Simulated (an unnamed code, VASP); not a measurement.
# Cross-check of AlCo between VASP and the unnamed code, part 2 of 2

Wanted: the spread between two codes on one cell, functional and k mesh. The cell is taken from a series of runs on this material, whose earlier steps may have relaxed, scaled, displaced or heated it; both programs get it as it stands.

VASP 6.6.1 and the unnamed code.

So far: Set-up; VASP: zone-centre phonons, LDA.

**3. The unnamed code: zone-centre phonons, LDA**

Level of this step: the unnamed code beside VASP: Kohn-Sham DFT, plane waves, LDA (unnamed code).

The unnamed code runs on its PAW soft_1 files.

The same cell, functional (in two slightly different forms), mesh and smearing now go to the unnamed code, which takes its cutoff from its data sets.

Contents of input.yaml:

```yaml
crystal:
  lattice:
    - [2.7753153759, 0.0, 0.0]
    - [0.0, 2.7753153759, 0.0]
    - [0.0, 0.0, 2.8492008955]
  atoms:
    - { symbol: Al, position: [0.0, 0.0, 0.0] }
    - { symbol: Co, position: [0.5, 0.5, 0.5] }
kpoints:
  mp_grid: { grid: [16, 16, 16] }
hamiltonian:
  xc: lda
  pseudopotentials: { kind: paw, paw: { folder: soft_1 }, xc_functional: pbe }
scf:
  occupations: { method: methfessel_paxton, width: 0.2 }
output:
  eigenvalues: true
phonons:
  method: dfpt
```

Started as:

```bash
$ dft run input.yaml --threads 4 --pin off --max-ram 10240MiB --backend cpu --events-out ev --progress --plain --runs-dir out
```

Numbers of over 12 decimals in the logs are rounded to 6 here.

What it wrote:

```text
zone centre: on kpoints.mp_grid the ground state, and the responses unless they are solved on pairs of k-points, stand on 729 of the mesh's 4096 k-points, reduced under 8 symmetry operations, with k and −k counted as one. Each operation leaves every solved displacement unchanged or reverses it
Engine: dft, aarch64-unknown-linux-gnu
Pseudopotentials: kind: paw
Pseudopotential: Al, paw, valence charge 3, recommended cutoff 420 eV (normal), soft_1/Al.paw
Pseudopotential: Co, paw, valence charge 17, recommended cutoff 420 eV (normal), soft_1/Co.paw
Functional definition: SPW92
  exchange = slater_x
  correlation = pw_c
Crystal: 2 atoms, lattice volume = 21.946 Å³
Basis set: ecut = 420 eV, 437 PW (Γ), exchange–correlation on 40×40×40 points (8 copies of the dense FFT grid, shifted against one another)
Bands: 14, of which v1, the nominal top of the filled ones, is band 10 counted from 1 (9 counted from 0)
Symmetry: 16 space group operations
k-points: 729 of 4096 (irreducible under 8 space group operations)
Non-local potential: Al, projectors of the file, l = 0: 2, l = 1: 2, l = 2: 1
Non-local potential: Co, projectors of the file, l = 0: 3, l = 1: 2, l = 2: 3, l = 3: 1
PAW form: soft (Blöchl's): semilocal exchange-correlation on the pseudo side does not see the compensation charge
PAW frozen core: Al, regenerated for the run's functional, and the local potential with it (the file was generated under x = pbe(κ = 0.804, μ = 0.219515), c = pbe(β = 0.066725))
PAW frozen core: Co, regenerated for the run's functional, and the local potential with it (the file was generated under x = pbe(κ = 0.804, μ = 0.219515), c = pbe(β = 0.066725))
PAW one-centre angular grid: Al, 110 points (default); XC on 64 Gauss nodes
PAW one-centre angular grid: Co, 590 points (default); XC on 64 Gauss nodes
Initial density: superposition of atomic densities (chi_scale 0.1, normalization cell, long waves kept (reshape's long-wave potential 0.00 eV rms))
Initial wavefunctions: pseudopotential atomic-orbital guess
Functional: x = slater, c = lda
SCF iter   1: F=—  HF=-5577.248130 eV  |F-HF|=—  |Δ(HF+E_count)|=         —  Δρ=7.12e-2  dr2=9.90e-1  ethr=3.10e-3  ⟨swp⟩=4.1  Hψ=46526  notcnv=0
preconditioner: auto → none  [metal: Δε(μ)=0.000 eV  Ē_g=8.876 eV  σ=0.200 eV  W_gap=0.00  n_scr=6 (ndim 8)  ℏωp=27.5 eV  f_vac=0.000  D(μ)=0.85/eV (n_scr^D=6)  sad-step TF]
SCF iter   2: F=—  HF=-5577.209993 eV  |F-HF|=—  |Δ(HF+E_count)|=   3.81e-2  S|Δr|=    0.00e0  Δρ=7.89e-2  dr2=1.21e0  ethr=3.10e-3  ⟨swp⟩=1.0  Hψ=16038  notcnv=0
SCF iter   3: F=—  HF=-5577.003990 eV  |F-HF|=—  |Δ(HF+E_count)|=   2.06e-1  S|Δr|=    0.00e0  Δρ=1.41e-2  dr2=3.72e-2  ethr=3.10e-3  ⟨swp⟩=2.4  Hψ=15293  notcnv=0
SCF iter   4: F=—  HF=-5576.996027 eV  |F-HF|=—  |Δ(HF+E_count)|=   7.96e-3  S|Δr|=    0.00e0  Δρ=2.97e-3  dr2=1.45e-3  ethr=1.86e-4  ⟨swp⟩=1.1  Hψ=15694  notcnv=0  defer=17
SCF iter   5: F=—  HF=-5576.995672 eV  |F-HF|=—  |Δ(HF+E_count)|=   3.55e-4  S|Δr|=    0.00e0  Δρ=2.83e-4  dr2=7.88e-6  ethr=7.26e-6  ⟨swp⟩=2.2  Hψ=12890  notcnv=0  defer=17
SCF iter   6: F=—  HF=-5576.995659 eV  |F-HF|=—  |Δ(HF+E_count)|=   1.34e-5  S|Δr|=    0.00e0  Δρ=4.12e-5  dr2=1.76e-7  ethr=3.94e-8  ⟨swp⟩=2.1  Hψ=17197  notcnv=0  defer=17
SCF iter   7: F=—  HF=-5576.995660 eV  |F-HF|=—  |Δ(HF+E_count)|=   1.23e-6  S|Δr|=    0.00e0  Δρ=4.05e-6  dr2=1.08e-9  ethr=8.78e-10  ⟨swp⟩=2.7  Hψ=18190  notcnv=0  defer=17
SCF iter   8: F=—  HF=-5576.995660 eV  |F-HF|=—  |Δ(HF+E_count)|=  9.42e-10  S|Δr|=    0.00e0  Δρ=4.00e-7  dr2=3.46e-11  ethr=5.40e-12  ⟨swp⟩=2.4  Hψ=14692  notcnv=0  defer=17
SCF iter   9: F=-5576.995660 eV  HF=-5576.995660 eV  |F-HF|=0.00e0  |Δ(HF+E_count)|=  1.36e-11  S|Δr|=    0.00e0  Δρ=7.39e-8  dr2=8.99e-13  ethr=1.00e-12  ⟨swp⟩=5.1  Hψ=41484  notcnv=0
SCF 1 converged in 9 iterations: F = -5576.995660 eV  dr2 = 8.99e-13
  greatest PAW one-centre occupation: 1.002 electrons in one spin orbital (limit 2), on the Co atom at site 1 (counted from 0), in its partial waves of l = 1
DFPT response loops at Γ: preconditioner auto → Kerker (q_TF=auto, 2.686 Å⁻¹) (partly filled bands, converged f_vac=0.000); β = 1.00, the filter's whole step (`scf.mixing.beta` (0.50) is not read by the response loops under this deck's `scf.mixing.preconditioner`; to damp them name `kerker` or `kerker_dos`, under which they read `scf.mixing.beta`, and type it under 1.00, their step now; both keys bind the ground state too); Broyden in place of MSR1
SCF converged after 9 iterations
Stability not checked: this state was not tested for a lower state beside it, because cold or Methfessel-Paxton smearing, or corrected tetrahedra, fill the levels in a way that the test cannot read (fill_not_monotonic; see scf.lower_state_search)
Free energy (F): -5576.995660 eV
Harris-Foulkes:  -5576.995660 eV  (|F-HF|=0.00e0)
Internal energy: -5576.995924 eV  (E = F + TS)
E sigma→0 (E₀):  -5576.995726 eV
Entropy (-TS):   0.000264 eV (0.132 meV/atom)
Fermi energy:    15.054349 eV
Step filling:    the computed levels leave a gap of 0.0000 eV = 0.0 smearing widths at the electron count; against every level under it full and every level over it empty, smearing changes F+E_penalty+E_count by -0.326 meV and its σ→0 estimate by -0.392 meV
--- Per-component energies (eV) ---
  E_band       = -270.553331
  E_kinetic    = 324.532220
  E_local      = -3432.684638  (includes V_loc(G=0)·N_el)
  E_nonlocal   = 453.695456
  E_hartree    = 1552.606241
  E_xc         = -132.346099
  E_vxc        = -152.142727  (∫ρ·V_xc dr)
  E_paw        = -1958.928810  (= ΣΔE_a)
  E_vpaw       = -569.166127  (= ΣTr[D̂ρ^β])
  E_aug_tail   = -0.000034  (compensation charges beyond the density's cutoff)
  E_ewald      = -2384.344229
  E_core_change = 0.473968  (= ΣΔE_core)
  E_smearing   = 0.000264  (= −TS)
  E_closure    = 0.000000  (closes the sum)
  Σ components = -5576.995660   (vs F -5576.995660, Δ=0.00e0)
--- Band table (eV; the first three rows and the last of 729) ---
  k-point 0: bands = [... 6 lower, 11.8452, 14.1740, 14.1740, 14.2770, 20.6189, 21.5988, 21.5988, 23.9585]
  k-point 1: bands = [... 6 lower, 11.8655, 14.1351, 14.1351, 14.2811, 19.9573, 21.7013, 21.7013, 24.1333]
  k-point 2: bands = [... 6 lower, 11.9239, 14.0280, 14.0280, 14.2926, 18.7069, 22.0001, 22.0001, 24.0803]
  k-point 728: bands = [... 6 lower, 10.9027, 14.7845, 14.8808, 17.3988, 17.4969, 17.4969, 19.5853, 20.6732]
--- Phonons (Γ-DFPT): 4 representative perturbations + reference, on 729 of 4096 k-points (Σ response iterations 12) ---
  k mesh reduced under 8 symmetry operations, with k and −k counted as one. Each operation leaves every solved displacement unchanged or reverses it
  ASR residual: 2.838e-5 → 0.000e0 eV/Å²; symmetrization residual: 1.400e-6 eV/Å²
  ASR residual per site (eV/Å²): 1.69e-5 2.84e-5
  Γ frequencies (cm⁻¹): 0.00 0.00 0.00 340.45 340.45 342.53
  non-analytic LO–TO correction: not included (Born effective charges unavailable; polar crystals: no LO–TO splitting at Γ)
```

Run time: 18 s. Hardware: 4 threads of Arm Neoverse V2, shared host; peak memory 0.92 GiB.

Reading the cycles: dr2 is the Hartree energy of the density residual (eV), the measure of convergence; HF is the Harris–Foulkes estimate of the energy, which meets the free energy F at convergence.

**4. Comparison**

Known differences besides the potentials themselves: the two LDA forms differ slightly; the data sets hold 20 valence electrons in the unnamed code (on its PAW soft_1 files) and 12 in VASP; the cutoff is 420 eV in the unnamed code and 600 eV in VASP; VASP's log shows a relativistic correction to its local exchange, the unnamed code's none. Total energies have different zeros and are not compared.

Compared:

```csv
quantity,unnamed code,VASP,difference
optical mode 1 to 2 (cm⁻¹),340.4,342.7,-0.64 %
optical mode 3 (cm⁻¹),342.5,345.0,-0.70 %
```

Modes are paired by rising frequency, not by their patterns, so a pair may set unlike modes beside each other; they are those without the splitting of longitudinal modes.

**5. Outcome**

```
r.m.s. difference of the optical zone-centre modes, each program's sorted by frequency (zone-centre phonons, LDA) : 2.3 cm⁻¹
difference in optical mode 3 (zone-centre phonons, LDA)                                                           : -0.7 %
```

In words: The r.m.s. difference of the optical zone-centre modes, each program's sorted by frequency is 2.3 cm⁻¹ (zone-centre phonons, LDA). The data sets hold unlike numbers of valence electrons (20 in the unnamed code and 12 in VASP), so part of the differences may come from the potentials. Among the rows given in per cent, the largest difference of the zone-centre phonons, LDA pair is in optical mode 3, -0.7 %. Such differences can come from data sets, numerical settings and the points named under the comparisons, not from the functional's error against experiment.

[Lines on the potential files, build, host, timing and source positions are cut from VASP's logs without a mark.]

[Logs are printed without paths, hosts, clocks, repeated set-up lines and the standing remarks that a program may print on its own settings, such as how far it seeks lower states.]

[Hosts, paths, dates, database ids (printed as entryN), source tags and the programs' standing remarks are cut or masked in the printed files.]

[VASP runs that did not converge can be left out without a line of their own.]
